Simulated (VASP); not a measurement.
# Cs2TlInF6 (Fm-3m) in VASP: notebook

The runs below take Cs2TlInF6 through single point, with PBEsol.

All numbers are computed with VASP 6.6.1; they aren't measurements. Logs are shortened: lines on timing, memory, paths and dates and some standing lists are left out, and cuts for length are marked.

## 1. The cell of the first run

It takes space group Fm-3m (No. 225, cubic). Conventional cell: a = 9.425 Å, b = 9.425 Å, c = 9.425 Å, α = 90.00°, β = 90.00°, γ = 90.00°. Cs (site symmetry -43m) has 12 F at 3.36 Å and 4 Tl at 4.08 Å and 4 In at 4.08 Å within 4.4 Å. Within 3.6 Å of Tl (site symmetry m-3m) lie 6 F at 2.75 Å. In (site symmetry m-3m) has 6 F at 1.97 Å within 2.6 Å. Within 2.6 Å of F (site symmetry 4mm) lie 1 In at 1.97 Å.

## 2. Single point, PBEsol (atoms displaced along a vibrational mode)

INCAR reads:

```
  PREC = Accurate
  ENCUT = 520
  EDIFF = 1E-6
  ISMEAR = 0
  SIGMA = 0.05
  LREAL = F
  LASPH = T
  NELM = 100
  ALGO = Normal
  ISIF = 2
  LWAVE = F
  LCHARG = F
  GGA = PS
  NBANDS = 54
```

KPOINTS reads:

```
Automatic mesh
0
Gamma
  4 4 4
```

POSCAR reads:

```
Cs2TlInF6
1.0
    0.0000000000      4.7126951059      4.7126951059
    4.7126951059      0.0000000000      4.7126951059
    4.7126951059      4.7126951059      0.0000000000
Cs Tl In F
2 1 1 6
Direct
    0.7500000000      0.7500000000      0.7500000000
    0.2500000000      0.2500000000      0.2500000000
    0.0000000000      0.0000000000      0.0000000000
    0.5000000000      0.5000000000      0.5000000000
    0.7085537938      0.2914462062      0.2914462062
    0.2914462062      0.2914462062      0.7085537938
    0.2914462062      0.7085537938      0.7085537938
    0.2914462062      0.7085537938      0.2914462062
    0.7085537938      0.2914462062      0.7085537938
    0.7085537938      0.7085537938      0.2914462062
```

Potentials or basis: VASP PAW PBE potentials, release 64 (Cs_sv, Tl_d, In_d, F).

The run is started by

```console
> cat potpaw_PBE.64/Cs_sv/POTCAR potpaw_PBE.64/Tl_d/POTCAR potpaw_PBE.64/In_d/POTCAR potpaw_PBE.64/F/POTCAR > POTCAR
> mpirun -np 1 vasp_std > vasp.out
```

OUTCAR:

```text
PREC = Accurate
   ENCUT = 520
   EDIFF = 1E-6
   ISMEAR = 0
   LREAL = F
   LASPH = T
   NELM = 100
   ISIF = 2
   GGA = PS

 ion  position               nearest neighbor table
   1  0.750  0.750  0.750-
   2  0.250  0.250  0.250-
   3  0.000  0.000  0.000-   5 2.75   6 2.75   7 2.75   8 2.75   9 2.75  10 2.75
   4  0.500  0.500  0.500-   5 1.97   6 1.97   7 1.97   8 1.97   9 1.97  10 1.97
   5  0.709  0.291  0.291-   4 1.97   3 2.75
   6  0.291  0.291  0.709-   4 1.97   3 2.75
   7  0.291  0.709  0.709-   4 1.97   3 2.75
   8  0.291  0.709  0.291-   4 1.97   3 2.75
   9  0.709  0.291  0.709-   4 1.97   3 2.75
  10  0.709  0.709  0.291-   4 1.97   3 2.75

  LATTYP: Found a face centered cubic cell.
 ALAT       =     9.4253902118

  Lattice vectors:

 A1 = (   0.0000000000,   4.7126951059,   4.7126951059)
 A2 = (   4.7126951059,   0.0000000000,   4.7126951059)
 A3 = (   4.7126951059,   4.7126951059,   0.0000000000)

Analysis of symmetry for initial positions (statically):
=====================================================================
 Subroutine PRICEL returns:
 Original cell was already a primitive cell.

 Routine SETGRP: Setting up the symmetry group for a
 face centered cubic supercell.

 Subroutine GETGRP returns: Found 48 space group operations
 (whereof 48 operations were pure point group operations)
 out of a pool of 48 trial point group operations.

The static configuration has the point symmetry O_h .

Analysis of symmetry for dynamics (positions and initial velocities):
=====================================================================
 Subroutine PRICEL returns:
 Original cell was already a primitive cell.

 Routine SETGRP: Setting up the symmetry group for a
 face centered cubic supercell.

 Subroutine GETGRP returns: Found 48 space group operations
 (whereof 48 operations were pure point group operations)
 out of a pool of 48 trial point group operations.

The dynamic configuration has the point symmetry O_h .

 Subroutine INISYM returns: Found 48 space group operations
 (whereof 48 operations are pure point group operations),
 and found     1 'primitive' translations

----------------------------------------------------------------------------------------

                                     Primitive cell

  volume of cell :     209.3332

  direct lattice vectors                    reciprocal lattice vectors
     0.000000000  4.712695106  4.712695106    -0.106096403  0.106096403  0.106096403
     4.712695106  0.000000000  4.712695106     0.106096403 -0.106096403  0.106096403
     4.712695106  4.712695106  0.000000000     0.106096403  0.106096403 -0.106096403

  length of vectors
     6.664757334  6.664757334  6.664757334     0.183764361  0.183764361  0.183764361

  position of ions in fractional coordinates (direct lattice)
     0.750000000  0.750000000  0.750000000
     0.250000000  0.250000000  0.250000000
     0.000000000  0.000000000  0.000000000
     0.500000000  0.500000000  0.500000000
     0.708553794  0.291446206  0.291446206
     0.291446206  0.291446206  0.708553794
     0.291446206  0.708553794  0.708553794
     0.291446206  0.708553794  0.291446206
     0.708553794  0.291446206  0.708553794
     0.708553794  0.708553794  0.291446206

  ion indices of the primitive-cell ions
   primitive index   ion index
                 1           1
                 2           2
                 3           3
                 4           4
                 5           5
                 6           6
                 7           7
                 8           8
                 9           9
                10          10

----------------------------------------------------------------------------------------

 KPOINTS: Automatic mesh

Automatic generation of k-mesh.
 Grid dimensions read from file:
 generate k-points for:    4    4    4

 Generating k-lattice:

  Cartesian coordinates                     Fractional coordinates (reciprocal lattice)
    -0.026524101  0.026524101  0.026524101     0.250000000  0.000000000  0.000000000
     0.026524101 -0.026524101  0.026524101     0.000000000  0.250000000  0.000000000
     0.026524101  0.026524101 -0.026524101     0.000000000  0.000000000  0.250000000

  Length of vectors
     0.045941090  0.045941090  0.045941090

  Shift w.r.t. Gamma in fractional coordinates (k-lattice)
     0.000000000  0.000000000  0.000000000

 Subroutine IBZKPT returns following result:
 ===========================================

 Found      8 irreducible k-points:

 Following reciprocal coordinates:
            Coordinates               Weight
  0.000000  0.000000  0.000000      1.000000
  0.250000  0.000000  0.000000      8.000000
  0.500000  0.000000  0.000000      4.000000
  0.250000  0.250000  0.000000      6.000000
  0.500000  0.250000  0.000000     24.000000
 -0.250000  0.250000  0.000000     12.000000
  0.500000  0.500000  0.000000      3.000000
 -0.250000  0.500000  0.250000      6.000000
   k-points           NKPTS =      8   k-points in BZ     NKDIM =      8   number of bands    NBANDS=     54
   number of dos      NEDOS =    301   number of ions     NIONS =     10
   total plane-waves  NPLWV = 125000
   dimension x,y,z NGX =    50 NGY =   50 NGZ =   50
   dimension x,y,z NGXF=   100 NGYF=  100 NGZF=  100
   ions per type =               2   1   1   6
   NGX,Y,Z   is equivalent  to a cutoff of  12.47, 12.47, 12.47 a.u.
   NGXF,Y,Z  is equivalent  to a cutoff of  24.94, 24.94, 24.94 a.u.
 SYSTEM =  unknown system
   PREC   = accura    normal or accurate (medium, high low for compatibility)
   ISTART =      0    job   : 0-new  1-cont  2-samecut
   ICHARG =      2    charge: 1-file 2-atom 10-const
   ISPIN  =      1    spin polarized calculation?
   LNONCOLLINEAR =      F non collinear calculations
   LSORBIT =      F    spin-orbit coupling
   LASPH  =      T    aspherical Exc in radial PAW
   ENCUT  =  520.0 eV  38.22 Ry    6.18 a.u.  12.39 12.39 12.39*2*pi/ulx,y,z
   NELM   =    100;   NELMIN=  2; NELMDL= -5     # of ELM steps
   EDIFF  = 0.1E-05   stopping-criterion for ELM
   LREAL  =      F    real-space projection
   EDIFFG = 0.1E-04   stopping-criterion for IOM
   NSW    =      0    number of steps for IOM
   IBRION =     -1    ionic relax: 0-MD 1-quasi-New 2-CG
   NFREE  =      0    steps in history (QN), initial steepest desc. (CG)
   ISIF   =      2    stress and relaxation
   ISYM   =      2    0-nonsym 1-usesym 2-fastsym
   POTIM  = 0.5000    time-step for ionic-motion
   TEBEG  =    0.0;   TEEND  =   0.0 temperature during run
   PSTRESS=    0.0 pullay stress
   NELECT =      86.0000    total number of electrons
   NUPDOWN=      -1.0000    fix difference up-down
   EMIN   =  10.00;   EMAX   =-10.00  energy-range for DOS
   EFERMI =   0.00;   METHOD = LEGACY
   ISMEAR =     0;   SIGMA  =   0.05  broadening in eV -4-tet -1-fermi 0-gaus
   EFERMI_NEDOS =   21; number of points for ismear=-14 and -15
   IALGO  =     38    algorithm
   IMIX   =      4    mixing-type and parameters
     AMIX     =   0.40;   BMIX     =  1.00
     AMIX_MAG =   1.60;   BMIX_MAG =  1.00
  volume/ion in A,a.u.               =      20.93       141.26
  Fermi-wavevector in a.u.,A,eV,Ry     =   1.217012  2.299820 20.151847  1.481119
  Thomas-Fermi vector in A             =   2.352347
   LORBIT       =      0    0 simple, 1 ext, 2 COOP (PROOUT), +10 PAW based schemes
   GGA     = PS    functional components
   LHFCALC =     F    Hartree Fock is set to
   AEXX    =    0.0000 exact exchange contribution
   IVDW    =     0    specifies the selected vdW correction
   LEPSILON=     F    determine dielectric tensor
   LRPA    =     F    only Hartree local field effects (RPA)
 non-spin polarized calculation
 Gauss-broadening in eV      SIGMA  =   0.05
  energy-cutoff  :      520.00
  volume of cell :      209.33
 maximum number of plane-waves:      5673
 NGX is ok and might be reduce to    50
   NGX = 25   NGY = 25   NGZ = 25

 number of electron      86.0000046 magnetization

 Free energy of the ion-electron system (eV)
  ---------------------------------------------------
  ext. energy  EPLUGINS =         0.00000000
  ---------------------------------------------------
  free energy    TOTEN  =       -43.50053464 eV

  energy without entropy =      -43.50053464  energy(sigma->0) =      -43.50053464

 E-fermi :   0.6682     XC(G=0):  -8.9993

 val. band max:        0.3838609723   @ k =   0.5000   0.5000   0.0000
 cond. band min:       4.8929111788   @ k =   0.5000   0.0000   0.0000
 fundamental gap:      4.5090502065
 Fermi energy:         0.6681968168

 k-point     1 :       0.0000    0.0000    0.0000
  band No.  band energies     occupation
      1     -21.0771      2.00000
      2     -20.6984      2.00000
      3     -20.6984      2.00000
      4     -20.5745      2.00000
      5     -20.5745      2.00000
      6     -20.5745      2.00000
[... 46 lines left out ...]
     53       9.6325      0.00000
     54       9.7427      0.00000

 k-point     2 :       0.2500    0.0000    0.0000
  band No.  band energies     occupation
      1     -21.0595      2.00000
      2     -20.6997      2.00000
      3     -20.6997      2.00000
      4     -20.5886      2.00000
      5     -20.5735      2.00000
      6     -20.5735      2.00000
[... 46 lines left out ...]
     53       9.3919      0.00000
     54       9.5411      0.00000
[... 283 lines left out ...]
     53       9.2167      0.00000
     54       9.4281      0.00000

 k-point     8 :      -0.2500    0.5000    0.2500
  band No.  band energies     occupation
      1     -21.0313      2.00000
      2     -20.7111      2.00000
      3     -20.6995      2.00000
      4     -20.5835      2.00000
      5     -20.5835      2.00000
      6     -20.5793      2.00000
[... 46 lines left out ...]
     53       8.8478      0.00000
     54       9.4689      0.00000

------------------------ aborting loop because EDIFF is reached ----------------------------------------

  FORCE on cell =-STRESS in cart. coord.  units (eV):
  Direction    XX          YY          ZZ          XY          YZ          ZX
  --------------------------------------------------------------------------------------
  -------------------------------------------------------------------------------------
  Total        7.3000738      7.3000738      7.3000738     -0.0000000     -0.0000000     -0.0000000
  in kB       55.8727190     55.8727190     55.8727190     -0.0000000     -0.0000000     -0.0000000
  external PRESSURE =      55.8727190 kB  Pullay stress =       0.0000000 kB

 VOLUME and BASIS-vectors are now :
 -----------------------------------------------------------------------------
  energy-cutoff  :      520.00
  volume of cell :      209.33
      direct lattice vectors                 reciprocal lattice vectors
     0.000000000  4.712695106  4.712695106    -0.106096403  0.106096403  0.106096403
     4.712695106  0.000000000  4.712695106     0.106096403 -0.106096403  0.106096403
     4.712695106  4.712695106  0.000000000     0.106096403  0.106096403 -0.106096403

 POSITION                                       TOTAL-FORCE (eV/Angst)
 -----------------------------------------------------------------------------------
      7.06904      7.06904      7.06904         0.000000      0.000000     -0.000000
      2.35635      2.35635      2.35635         0.000000      0.000000      0.000000
      0.00000      0.00000      0.00000         0.000000      0.000000     -0.000000
      4.71270      4.71270      4.71270         0.000000      0.000000     -0.000000
      2.74699      4.71270      4.71270        -2.627140      0.000000      0.000000
      4.71270      4.71270      2.74699         0.000000      0.000000     -2.627140
      6.67840      4.71270      4.71270         2.627140      0.000000      0.000000
      4.71270      2.74699      4.71270         0.000000     -2.627140      0.000000
      4.71270      6.67840      4.71270         0.000000      2.627140      0.000000
      4.71270      4.71270      6.67840         0.000000      0.000000      2.627140
 -----------------------------------------------------------------------------------
    total drift:                                0.000000      0.000000     -0.000000

  FREE ENERGIE OF THE ION-ELECTRON SYSTEM (eV)
  ---------------------------------------------------
  free  energy   TOTEN  =       -43.5005346371 eV

  energy  without entropy=      -43.5005346371  energy(sigma->0) =      -43.50053464
```

Run time: 2.6 min. Hardware: 1 thread of Intel Xeon Platinum 8488C (Sapphire Rapids), shared host; peak memory 0.39 GiB.

Results:

```yaml
Free_energy: -43.5005 eV
Pressure: 5.6 GPa
Largest_force: 2.627 eV/Å
Band_gap_on_the_k_mesh: 4.51 eV (least direct gap 4.90 eV)
```

Forces on the atoms (eV/Å):
```
Cs   0.000  0.000  0.000
Cs   0.000  0.000  0.000
Tl   0.000  0.000  0.000
In   0.000  0.000  0.000
F   -2.627  0.000  0.000
F    0.000  0.000 -2.627
F    2.627  0.000  0.000
F    0.000 -2.627  0.000
F    0.000  2.627  0.000
F    0.000  0.000  2.627
```

Caveat: the cell differs from its parent crystal (atoms displaced along a vibrational mode); the cell stands under pressure; the PAW data sets were made with another functional, which shifts forces and pressure a little; spin-orbit coupling is left out, which moves the levels of the heavy elements. A k mesh can miss the band edges.

## 3. Single point, PBEsol (atoms displaced along a vibrational mode)

INCAR reads:

```
SYSTEM = Cs2TlInF6
PREC = Accurate
ENCUT = 520
EDIFF = 1E-6
ISMEAR = 0
SIGMA = 0.05
LREAL = .FALSE.
LASPH = .TRUE.
NELM = 60
ALGO = Normal
ISIF = 2
LWAVE = .FALSE.
LCHARG = .FALSE.
GGA = PS
NBANDS = 54
```

KPOINTS reads:

```
regular mesh
0
G
  4 4 4
  0 0 0
```

POSCAR reads:

```
Cs2TlInF6
1.0
    0.0000000000      4.7126951059      4.7126951059
    4.7126951059      0.0000000000      4.7126951059
    4.7126951059      4.7126951059      0.0000000000
Cs Tl In F
2 1 1 6
Direct
    0.7500000000      0.7500000000      0.7500000000
    0.2500000000      0.2500000000      0.2500000000
    0.0000000000      0.0000000000      0.0000000000
    0.5000000000      0.5000000000      0.5000000000
    0.7308340385      0.2691659615      0.2691659615
    0.2691659615      0.2691659615      0.7308340385
    0.2691659615      0.7308340385      0.7308340385
    0.2691659615      0.7308340385      0.2691659615
    0.7308340385      0.2691659615      0.7308340385
    0.7308340385      0.7308340385      0.2691659615
```

Potentials or basis: VASP PAW PBE potentials, release 64 (Cs_sv, Tl_d, In_d, F).

The run is started by

```console
> cat potpaw_PBE.64/Cs_sv/POTCAR potpaw_PBE.64/Tl_d/POTCAR potpaw_PBE.64/In_d/POTCAR potpaw_PBE.64/F/POTCAR > POTCAR
> mpirun -np 1 vasp_std > vasp.out
```

It took 2.1 min on 1 thread of Intel Xeon Platinum 8488C (Sapphire Rapids), shared host; peak memory 0.39 GiB.

It converged, with:

```yaml
Free_energy: -44.0815 eV
Pressure: -2.1 GPa
Largest_force: 1.142 eV/Å
Band_gap_on_the_k_mesh: 2.67 eV (least direct gap 3.10 eV)
```

Forces on the atoms (eV/Å):
```
Cs   0.000  0.000  0.000
Cs   0.000  0.000  0.000
Tl   0.000  0.000  0.000
In   0.000  0.000  0.000
F    1.142  0.000  0.000
F    0.000  0.000  1.142
F   -1.142  0.000  0.000
F    0.000  1.142  0.000
F    0.000 -1.142  0.000
F    0.000  0.000 -1.142
```

Levels at points of the mesh, in eV from the valence-band top:
| k point | band 40 | band 41 | band 42 | band 43 | band 44 | band 45 | band 46 | band 47 |
| --- | --- | --- | --- | --- | --- | --- | --- | --- |
| (0.00, 0.00, 0.00) | -2.52 | -2.52 | -2.52 | -1.86 | 3.95 | 4.62 | 4.62 | 4.62 |
| (0.50, 0.00, 0.00) | -2.61 | -2.59 | -2.59 | -0.44 | 2.67 | 5.71 | 5.71 | 6.43 |
| (0.50, 0.50, 0.00) | -2.66 | -2.58 | -2.53 | 0.00 | 3.47 | 4.82 | 5.87 | 5.87 |

Caveat: the cell differs from its parent crystal (atoms displaced along a vibrational mode); the PAW data sets were made with another functional, which shifts forces and pressure a little; spin-orbit coupling is left out, which moves the levels of the heavy elements.

## 4. Single point, PBEsol (atoms displaced along a vibrational mode)

INCAR reads:

```
PREC = Accurate ; ENCUT = 520
EDIFF = 1E-6 ; ISMEAR = 0
SIGMA = 0.05 ; LREAL = False
LASPH = True ; NELM = 100
ALGO = Normal ; ISIF = 2
LWAVE = False ; LCHARG = False
GGA = PS ; NBANDS = 54
```

KPOINTS reads:

```
Automatic mesh
0
Gamma
  4 4 4
```

POSCAR reads:

```
Cs2TlInF6
1.0
    0.0000000000      4.7126951059      4.7126951059
    4.7126951059      0.0000000000      4.7126951059
    4.7126951059      4.7126951059      0.0000000000
Cs Tl In F
2 1 1 6
Direct
    0.7500000000      0.7500000000      0.7500000000
    0.2500000000      0.2500000000      0.2500000000
    0.0000000000      0.0000000000      0.0000000000
    0.5000000000      0.5000000000      0.5000000000
    0.7149195780      0.2850804220      0.2850804220
    0.2850804220      0.2850804220      0.7149195780
    0.2850804220      0.7149195780      0.7149195780
    0.2850804220      0.7149195780      0.2850804220
    0.7149195780      0.2850804220      0.7149195780
    0.7149195780      0.7149195780      0.2850804220
```

The run is started by

```console
> cat potpaw_PBE.64/Cs_sv/POTCAR potpaw_PBE.64/Tl_d/POTCAR potpaw_PBE.64/In_d/POTCAR potpaw_PBE.64/F/POTCAR > POTCAR
> mpirun -np 1 vasp_std > vasp.out
```

It took 2.3 min on 1 thread of Intel Xeon Platinum 8488C (Sapphire Rapids), shared host; peak memory 0.39 GiB.

Results (log left out):

| Property | Result |
| --- | --- |
| Free energy | -44.1759 eV |
| Pressure | 2.3 GPa |
| Largest force | 1.187 eV/Å |
| Band gap on the k mesh | 4.33 eV (least direct gap 5.03 eV) |

Forces in eV/Å, atoms in the order of the input:
```
Cs   0.000  0.000  0.000
Cs   0.000  0.000  0.000
Tl   0.000  0.000  0.000
In   0.000  0.000  0.000
F   -1.187  0.000  0.000
F    0.000  0.000 -1.187
F    1.187  0.000  0.000
F    0.000 -1.187  0.000
F    0.000  1.187  0.000
F    0.000  0.000  1.187
```

Levels at points of the mesh, in eV from the valence-band top:
```tsv
k point	band 40	band 41	band 42	band 43	band 44	band 45	band 46	band 47
(0.00, 0.00, 0.00)	-1.80	-1.80	-1.61	-1.61	4.96	4.96	4.96	5.53
(0.50, 0.00, 0.00)	-1.86	-1.80	-1.80	-0.73	4.33	5.67	5.67	7.31
(0.50, 0.50, 0.00)	-1.90	-1.81	-1.61	0.00	5.03	5.77	5.77	5.93
```

Caveat: the cell differs from its parent crystal (atoms displaced along a vibrational mode); the PAW data sets were made with another functional, which shifts forces and pressure a little; spin-orbit coupling is left out, which moves the levels of the heavy elements. A k mesh can miss the band edges.

## 5. Summary

| cell | gap on the mesh (eV) | pressure (GPa) | largest force (eV/Å) |
| --- | --- | --- | --- |
| as given, atomic positions A | 4.51 | 5.6 | 2.63 |
| as given, atomic positions B | 2.67 | -2.1 | 1.14 |
| as given, atomic positions C | 4.33 | 2.3 | 1.19 |

Alike in all rows: task single point; level PBEsol; potentials or basis VASP PAW PBE potentials, release 64 (Cs_sv, Tl_d, In_d, F); no spin polarisation; k mesh 4 × 4 × 4; cutoff (eV) 520; smearing gaussian 0.05 eV.

Caveats: the PAW data sets were made with another functional, which shifts forces and pressure a little; spin-orbit coupling is left out, which moves the levels of the heavy elements; the cell stands under pressure (at least some runs).

Absolute energies hang on the potentials; compare differences alone.
